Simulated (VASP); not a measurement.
# LaGa (Cmcm) in VASP: core levels with SCAN+U

Aim: the core levels of LaGa with SCAN+U.

Program: VASP 6.6.1. These are calculated values, not measurements. Logs are shortened: lines on timing, memory, paths and dates and some standing lists are left out, and cuts for length are marked.

### Step 1. The crystal as given

The structure is orthorhombic, space group Cmcm (No. 63). Conventional cell: a = 4.590 Å, b = 11.444 Å, c = 4.257 Å, α = 90.00°, β = 90.00°, γ = 90.00°. Around La (site symmetry m2m) lie 7 Ga at 3.24 to 3.36 Å. Ga (site symmetry m2m) has 2 Ga at 2.63 Å as nearest neighbours.

The cell comes from a database or a generator and needn't be the stable form of this composition.

### Step 2. Core levels, SCAN+U

INCAR reads:

```
ALGO     = Normal         # electronic algorithm
EDIFF    = 1E-6           # SCF threshold, eV
ENCUT    = 520            # plane-wave cutoff, eV
ICORELEVEL= 1            
ISIF     = 2              # what is computed and relaxed
ISMEAR   = 1              # smearing method
LASPH    = T              # aspherical terms in the spheres
LCHARG   = F              # write CHGCAR
LDAU     = T              # DFT+U
LDAUJ    = 0 0          
LDAUL    = 3 -1           # shell
LDAUPRINT= 1            
LDAUTYPE = 2            
LDAUU    = 8 0            # U, eV
LMAXMIX  = 6              # l up to which the mixer works
LMIXTAU  = T            
LREAL    = F              # projectors in reciprocal space
LWAVE    = F              # write WAVECAR
METAGGA  = SCAN           # meta-GGA
NELM     = 60             # most SCF steps
PREC     = Accurate       # precision mode
SIGMA    = 0.1            # smearing width, eV
```

KPOINTS reads:

```
k-points
0
Gamma
  6 6 6
```

POSCAR reads:

```
LaGa
1.0
    2.2950405850     -5.7218059050      0.0000000000
    2.2950405850      5.7218059050      0.0000000000
    0.0000000000      0.0000000000      4.2572525300
La Ga
2 2
Direct
    0.1395397300      0.8604602700      0.2500000000
    0.8604602700      0.1395397300      0.7500000000
    0.4327844100      0.5672155900      0.2500000000
    0.5672155900      0.4327844100      0.7500000000
```

Potentials or basis: VASP PAW PBE potentials, release 54 (La, Ga_d).

The run is started by

```sh
> cat potpaw_PBE.54/La/POTCAR potpaw_PBE.54/Ga_d/POTCAR > POTCAR
> mpirun -np 1 vasp_std > vasp.out
```

OUTCAR:

```text
EDIFF = 1E-6
   ENCUT = 520
   ISIF = 2
   ISMEAR = 1
   LASPH = T
   LREAL = F
   METAGGA = SCAN
   NELM = 60
   PREC = Accurate

 ion  position               nearest neighbor table
   1  0.140  0.860  0.250-   4 3.24   4 3.24   4 3.24   4 3.24   3 3.30   3 3.30
   2  0.860  0.140  0.750-   3 3.24   3 3.24   3 3.24   3 3.24   4 3.30   4 3.30
   3  0.433  0.567  0.250-   4 2.63   4 2.63   2 3.24   2 3.24   2 3.24   2 3.24   1 3.30   1 3.30

   4  0.567  0.433  0.750-   3 2.63   3 2.63   1 3.24   1 3.24   1 3.24   1 3.24   2 3.30   2 3.30

  LATTYP: Found a base centered orthorhombic cell.
 ALAT       =     4.5900811700
 B/A-ratio  =     2.4931175258
 C/A-ratio  =     0.9274895960

  Lattice vectors:

 A1 = (   2.2950405850,  -5.7218059050,   0.0000000000)
 A2 = (   2.2950405850,   5.7218059050,   0.0000000000)
 A3 = (   0.0000000000,   0.0000000000,   4.2572525300)

Analysis of symmetry for initial positions (statically):
=====================================================================
 Subroutine PRICEL returns:
 Original cell was already a primitive cell.

 Routine SETGRP: Setting up the symmetry group for a
 base centered orthorhombic supercell.

 Subroutine GETGRP returns: Found  8 space group operations
 (whereof  4 operations were pure point group operations)
 out of a pool of  8 trial point group operations.

The static configuration has the point symmetry C_2h.
 The point group associated with its full space group is D_2h.

Analysis of symmetry for dynamics (positions and initial velocities):
=====================================================================
 Subroutine PRICEL returns:
 Original cell was already a primitive cell.

 Routine SETGRP: Setting up the symmetry group for a
 base centered orthorhombic supercell.

 Subroutine GETGRP returns: Found  8 space group operations
 (whereof  4 operations were pure point group operations)
 out of a pool of  8 trial point group operations.

The dynamic configuration has the point symmetry C_2h.
 The point group associated with its full space group is D_2h.

 Subroutine INISYM returns: Found  8 space group operations
 (whereof  4 operations are pure point group operations),
 and found     1 'primitive' translations

----------------------------------------------------------------------------------------

                                     Primitive cell

  volume of cell :     111.8106

  direct lattice vectors                    reciprocal lattice vectors
     2.295040585 -5.721805905  0.000000000     0.217861071 -0.087384998  0.000000000
     2.295040585  5.721805905  0.000000000     0.217861071  0.087384998  0.000000000
     0.000000000  0.000000000  4.257252530     0.000000000  0.000000000  0.234893278

  length of vectors
[... 171 lines left out ...]
  o =  0.0016  v =  0.0000  0.0000  0.0000  0.0000  0.0000  0.0000  0.0000  0.0000  0.0000 -0.0000 -0.0000 -0.6876  0.0000  0.7261      0.0000  0.0000  0.0000  0.0000  0.0000  0.0000  0.0000  0.0000  0.0000  0.0000  0.0000  0.0000  0.0000  0.0000
  o =  0.0019  v =  0.0000 -1.0000  0.0000  0.0000 -0.0000 -0.0000  0.0000  0.0000  0.0000  0.0000  0.0000  0.0000  0.0000  0.0000      0.0000  0.0000  0.0000  0.0000  0.0000  0.0000  0.0000  0.0000  0.0000  0.0000  0.0000  0.0000  0.0000  0.0000
  o =  0.0019  v =  0.0000  0.0000  0.0000  0.0000  0.0000  0.0000  0.0000  0.0000 -1.0000  0.0000  0.0000 -0.0000 -0.0000  0.0000      0.0000  0.0000  0.0000  0.0000  0.0000  0.0000  0.0000  0.0000  0.0000  0.0000  0.0000  0.0000  0.0000  0.0000
  o =  0.0019  v =  0.0000  0.0000  0.0000  0.0000  0.0000  0.0000  0.0000 -0.0000 -0.0000 -0.0000 -0.4395  0.0000  0.8983 -0.0000      0.0000  0.0000  0.0000  0.0000  0.0000  0.0000  0.0000  0.0000  0.0000  0.0000  0.0000  0.0000  0.0000  0.0000
  o =  0.0019  v = -0.0000 -0.0000 -0.0000 -0.4395  0.0000  0.8983 -0.0000  0.0000  0.0000  0.0000  0.0000  0.0000  0.0000  0.0000      0.0000  0.0000  0.0000  0.0000  0.0000  0.0000  0.0000  0.0000  0.0000  0.0000  0.0000  0.0000  0.0000  0.0000
  o =  0.0022  v =  0.8008  0.0000  0.5989 -0.0000 -0.0000  0.0000 -0.0000  0.0000  0.0000  0.0000  0.0000  0.0000  0.0000  0.0000      0.0000  0.0000  0.0000  0.0000  0.0000  0.0000  0.0000  0.0000  0.0000  0.0000  0.0000  0.0000  0.0000  0.0000
  o =  0.0022  v =  0.0000  0.0000  0.0000  0.0000  0.0000  0.0000  0.0000  0.8008  0.0000  0.5989 -0.0000 -0.0000  0.0000 -0.0000      0.0000  0.0000  0.0000  0.0000  0.0000  0.0000  0.0000  0.0000  0.0000  0.0000  0.0000  0.0000  0.0000  0.0000
  o =  0.0029  v = -0.0000  0.0000 -0.0000  0.0000 -0.7261  0.0000 -0.6876  0.0000  0.0000  0.0000  0.0000  0.0000  0.0000  0.0000      0.0000  0.0000  0.0000  0.0000  0.0000  0.0000  0.0000  0.0000  0.0000  0.0000  0.0000  0.0000  0.0000  0.0000
  o =  0.0029  v =  0.0000  0.0000  0.0000  0.0000  0.0000  0.0000  0.0000 -0.0000  0.0000 -0.0000  0.0000 -0.7261  0.0000 -0.6876      0.0000  0.0000  0.0000  0.0000  0.0000  0.0000  0.0000  0.0000  0.0000  0.0000  0.0000  0.0000  0.0000  0.0000

atom =   2  type =  1  l = 3

 onsite density matrix

spin component  1

  0.0018 -0.0000  0.0006 -0.0000  0.0000 -0.0000  0.0000
 -0.0000  0.0019  0.0000 -0.0000  0.0000  0.0000  0.0000
  0.0006  0.0000  0.0015 -0.0000  0.0000  0.0000  0.0000
 -0.0000 -0.0000 -0.0000  0.0012 -0.0000 -0.0004  0.0000
  0.0000  0.0000  0.0000 -0.0000  0.0023 -0.0000  0.0006
 -0.0000  0.0000  0.0000 -0.0004 -0.0000  0.0017  0.0000
  0.0000  0.0000  0.0000  0.0000  0.0006  0.0000  0.0022

spin component  2

  0.0018 -0.0000  0.0006 -0.0000  0.0000 -0.0000  0.0000
 -0.0000  0.0019  0.0000 -0.0000  0.0000  0.0000  0.0000
  0.0006  0.0000  0.0015 -0.0000  0.0000  0.0000  0.0000
 -0.0000 -0.0000 -0.0000  0.0012 -0.0000 -0.0004  0.0000
  0.0000  0.0000  0.0000 -0.0000  0.0023 -0.0000  0.0006
 -0.0000  0.0000  0.0000 -0.0004 -0.0000  0.0017  0.0000
  0.0000  0.0000  0.0000  0.0000  0.0006  0.0000  0.0022

 occupancies and eigenvectors

  o =  0.0010  v = -0.0000  0.0000  0.0000 -0.8983 -0.0000 -0.4395  0.0000  0.0000  0.0000  0.0000  0.0000  0.0000  0.0000  0.0000      0.0000  0.0000  0.0000  0.0000  0.0000  0.0000  0.0000  0.0000  0.0000  0.0000  0.0000  0.0000  0.0000  0.0000
  o =  0.0010  v =  0.0000  0.0000  0.0000  0.0000  0.0000  0.0000  0.0000 -0.0000  0.0000  0.0000 -0.8983 -0.0000 -0.4395  0.0000      0.0000  0.0000  0.0000  0.0000  0.0000  0.0000  0.0000  0.0000  0.0000  0.0000  0.0000  0.0000  0.0000  0.0000
  o =  0.0010  v =  0.0000  0.0000  0.0000  0.0000  0.0000  0.0000  0.0000 -0.5989 -0.0000  0.8008  0.0000 -0.0000  0.0000  0.0000      0.0000  0.0000  0.0000  0.0000  0.0000  0.0000  0.0000  0.0000  0.0000  0.0000  0.0000  0.0000  0.0000  0.0000
  o =  0.0010  v = -0.5989 -0.0000  0.8008  0.0000 -0.0000  0.0000  0.0000  0.0000  0.0000  0.0000  0.0000  0.0000  0.0000  0.0000      0.0000  0.0000  0.0000  0.0000  0.0000  0.0000  0.0000  0.0000  0.0000  0.0000  0.0000  0.0000  0.0000  0.0000
  o =  0.0016  v =  0.0000  0.0000 -0.0000  0.0000 -0.6876  0.0000  0.7261  0.0000  0.0000  0.0000  0.0000  0.0000  0.0000  0.0000      0.0000  0.0000  0.0000  0.0000  0.0000  0.0000  0.0000  0.0000  0.0000  0.0000  0.0000  0.0000  0.0000  0.0000
  o =  0.0016  v =  0.0000  0.0000  0.0000  0.0000  0.0000  0.0000  0.0000  0.0000  0.0000 -0.0000  0.0000 -0.6876  0.0000  0.7261      0.0000  0.0000  0.0000  0.0000  0.0000  0.0000  0.0000  0.0000  0.0000  0.0000  0.0000  0.0000  0.0000  0.0000
  o =  0.0019  v = -0.0000  1.0000 -0.0000 -0.0000  0.0000  0.0000 -0.0000  0.0000  0.0000  0.0000  0.0000  0.0000  0.0000  0.0000      0.0000  0.0000  0.0000  0.0000  0.0000  0.0000  0.0000  0.0000  0.0000  0.0000  0.0000  0.0000  0.0000  0.0000
  o =  0.0019  v =  0.0000  0.0000  0.0000  0.0000  0.0000  0.0000  0.0000 -0.0000  1.0000 -0.0000 -0.0000  0.0000  0.0000 -0.0000      0.0000  0.0000  0.0000  0.0000  0.0000  0.0000  0.0000  0.0000  0.0000  0.0000  0.0000  0.0000  0.0000  0.0000
  o =  0.0019  v =  0.0000  0.0000  0.0000  0.4395 -0.0000 -0.8983  0.0000  0.0000  0.0000  0.0000  0.0000  0.0000  0.0000  0.0000      0.0000  0.0000  0.0000  0.0000  0.0000  0.0000  0.0000  0.0000  0.0000  0.0000  0.0000  0.0000  0.0000  0.0000
  o =  0.0019  v =  0.0000  0.0000  0.0000  0.0000  0.0000  0.0000  0.0000  0.0000  0.0000  0.0000  0.4395 -0.0000 -0.8983  0.0000      0.0000  0.0000  0.0000  0.0000  0.0000  0.0000  0.0000  0.0000  0.0000  0.0000  0.0000  0.0000  0.0000  0.0000
  o =  0.0022  v =  0.8008  0.0000  0.5989 -0.0000 -0.0000  0.0000 -0.0000  0.0000  0.0000  0.0000  0.0000  0.0000  0.0000  0.0000      0.0000  0.0000  0.0000  0.0000  0.0000  0.0000  0.0000  0.0000  0.0000  0.0000  0.0000  0.0000  0.0000  0.0000
  o =  0.0022  v =  0.0000  0.0000  0.0000  0.0000  0.0000  0.0000  0.0000  0.8008  0.0000  0.5989 -0.0000 -0.0000  0.0000 -0.0000      0.0000  0.0000  0.0000  0.0000  0.0000  0.0000  0.0000  0.0000  0.0000  0.0000  0.0000  0.0000  0.0000  0.0000
  o =  0.0029  v =  0.0000  0.0000  0.0000  0.0000  0.0000  0.0000  0.0000 -0.0000  0.0000 -0.0000 -0.0000 -0.7261  0.0000 -0.6876      0.0000  0.0000  0.0000  0.0000  0.0000  0.0000  0.0000  0.0000  0.0000  0.0000  0.0000  0.0000  0.0000  0.0000
  o =  0.0029  v = -0.0000  0.0000 -0.0000 -0.0000 -0.7261  0.0000 -0.6876  0.0000  0.0000  0.0000  0.0000  0.0000  0.0000  0.0000      0.0000  0.0000  0.0000  0.0000  0.0000  0.0000  0.0000  0.0000  0.0000  0.0000  0.0000  0.0000  0.0000  0.0000

 number of electron      48.0000006 magnetization

 Free energy of the ion-electron system (eV)
  ---------------------------------------------------
  ext. energy  EPLUGINS =         0.00000000
  ---------------------------------------------------
  free energy    TOTEN  =      -121.37331196 eV

  energy without entropy =     -121.37042749  energy(sigma->0) =     -121.37235047

 the core state eigenenergies are
   1-  1s -38859.4489  2s  -6205.2471  2p  -5566.9900  3s  -1330.9517  3p  -1125.8826
       3d   -831.4163  4s   -265.1139  4p   -197.6947  4d    -99.7019
   2-  1s -38859.4489  2s  -6205.2471  2p  -5566.9900  3s  -1330.9517  3p  -1125.8826
       3d   -831.4163  4s   -265.1139  4p   -197.6947  4d    -99.7019
   3-  1s -10282.7981  2s  -1273.2446  2p  -1111.4287  3s   -145.6989  3p    -95.5962

   4-  1s -10282.7981  2s  -1273.2446  2p  -1111.4287  3s   -145.6989  3p    -95.5962

 E-fermi :   6.8589     XC(G=0): -10.6706

 val. band max:        6.8378098577   @ k =  -0.3333   0.1667   0.3333
 cond. band min:       6.8607398740   @ k =  -0.3333   0.3333   0.3333
 fundamental gap:      0.0229300163
 Fermi energy:         6.8588660048

 k-point     1 :       0.0000    0.0000    0.0000
  band No.  band energies     occupation
      1     -27.3206      2.00000
      2     -27.2111      2.00000
      3     -10.8528      2.00000
      4     -10.4885      2.00000
      5     -10.4637      2.00000
      6     -10.3575      2.00000
[... 733 lines left out ...]
     27       8.7188     -0.00000
     28       9.3658      0.00000

 [... further k-points ...]

------------------------ aborting loop because EDIFF is reached ----------------------------------------

  FORCE on cell =-STRESS in cart. coord.  units (eV):
  Direction    XX          YY          ZZ          XY          YZ          ZX
  --------------------------------------------------------------------------------------
  -------------------------------------------------------------------------------------
  Total       -0.0542385      0.5237536     -0.0862469      0.0000000     -0.0000000      0.0000000
  in kB       -0.7772052      7.5050693     -1.2358654      0.0000000     -0.0000000      0.0000000
  external PRESSURE =       1.8306662 kB  Pullay stress =       0.0000000 kB

 VOLUME and BASIS-vectors are now :
 -----------------------------------------------------------------------------
  energy-cutoff  :      520.00
  volume of cell :      111.81
      direct lattice vectors                 reciprocal lattice vectors
     2.295040585 -5.721805905  0.000000000     0.217861071 -0.087384998  0.000000000
     2.295040585  5.721805905  0.000000000     0.217861071  0.087384998  0.000000000
     0.000000000  0.000000000  4.257252530     0.000000000  0.000000000  0.234893278

 POSITION                                       TOTAL-FORCE (eV/Angst)
 -----------------------------------------------------------------------------------
      2.29504      4.12497      1.06431         0.000000     -0.100202      0.000000
      2.29504     -4.12497      3.19294         0.000000      0.100202     -0.000000
      2.29504      0.76919      1.06431         0.000000     -0.021386      0.000000
      2.29504     -0.76919      3.19294         0.000000      0.021386     -0.000000
 -----------------------------------------------------------------------------------
    total drift:                                0.000000      0.000000     -0.000000

  FREE ENERGIE OF THE ION-ELECTRON SYSTEM (eV)
  ---------------------------------------------------
  free  energy   TOTEN  =      -121.3733119634 eV

  energy  without entropy=     -121.3704274934  energy(sigma->0) =     -121.37235047
```

Run time: 11 min. Hardware: 1 thread of Intel Xeon 6975P-C (Granite Rapids), shared host; peak memory 0.4 GiB.

What came out:

```
Free energy            : -121.3733 eV
Pressure               : 0.2 GPa
Largest force          : 0.100 eV/Å
Band gap on the k mesh : none (metal or under the smearing width)
```

Forces on the atoms (eV/Å):
```
La   0.000 -0.100  0.000
La   0.000  0.100  0.000
Ga   0.000 -0.021  0.000
Ga   0.000  0.021  0.000
```

Stress tensor (GPa, compression positive):
```
-0.08  0.00  0.00
 0.00  0.75  0.00
 0.00  0.00 -0.12
```

Eigenvalues of the final occupation matrices:
| site | spin | trace | eigenvalues |
| --- | --- | --- | --- |
| site 1 f | 1 | 0.01 | 0.00 0.00 0.00 0.00 0.00 0.00 0.00 |
| site 1 f | 2 | 0.01 | 0.00 0.00 0.00 0.00 0.00 0.00 0.00 |
| site 2 f | 1 | 0.01 | 0.00 0.00 0.00 0.00 0.00 0.00 0.00 |
| site 2 f | 2 | 0.01 | 0.00 0.00 0.00 0.00 0.00 0.00 0.00 |

Core levels (eV, on the scale of the bands):
| atom | levels |
| --- | --- |
| 1 La | 1s -38859.4, 2s -6205.2, 2p -5567.0, 3s -1331.0, 3p -1125.9, 3d -831.4, 4s -265.1, 4p -197.7, 4d -99.7 |
| 2 La | 1s -38859.4, 2s -6205.2, 2p -5567.0, 3s -1331.0, 3p -1125.9, 3d -831.4, 4s -265.1, 4p -197.7, 4d -99.7 |
| 3 Ga | 1s -10282.8, 2s -1273.2, 2p -1111.4, 3s -145.7, 3p -95.6 |
| 4 Ga | 1s -10282.8, 2s -1273.2, 2p -1111.4, 3s -145.7, 3p -95.6 |

Caveat: the PAW data sets were made with another functional, which shifts forces and pressure a little; U without spin polarisation on a metal has little footing; the U is typed as a test and isn't derived for this compound.
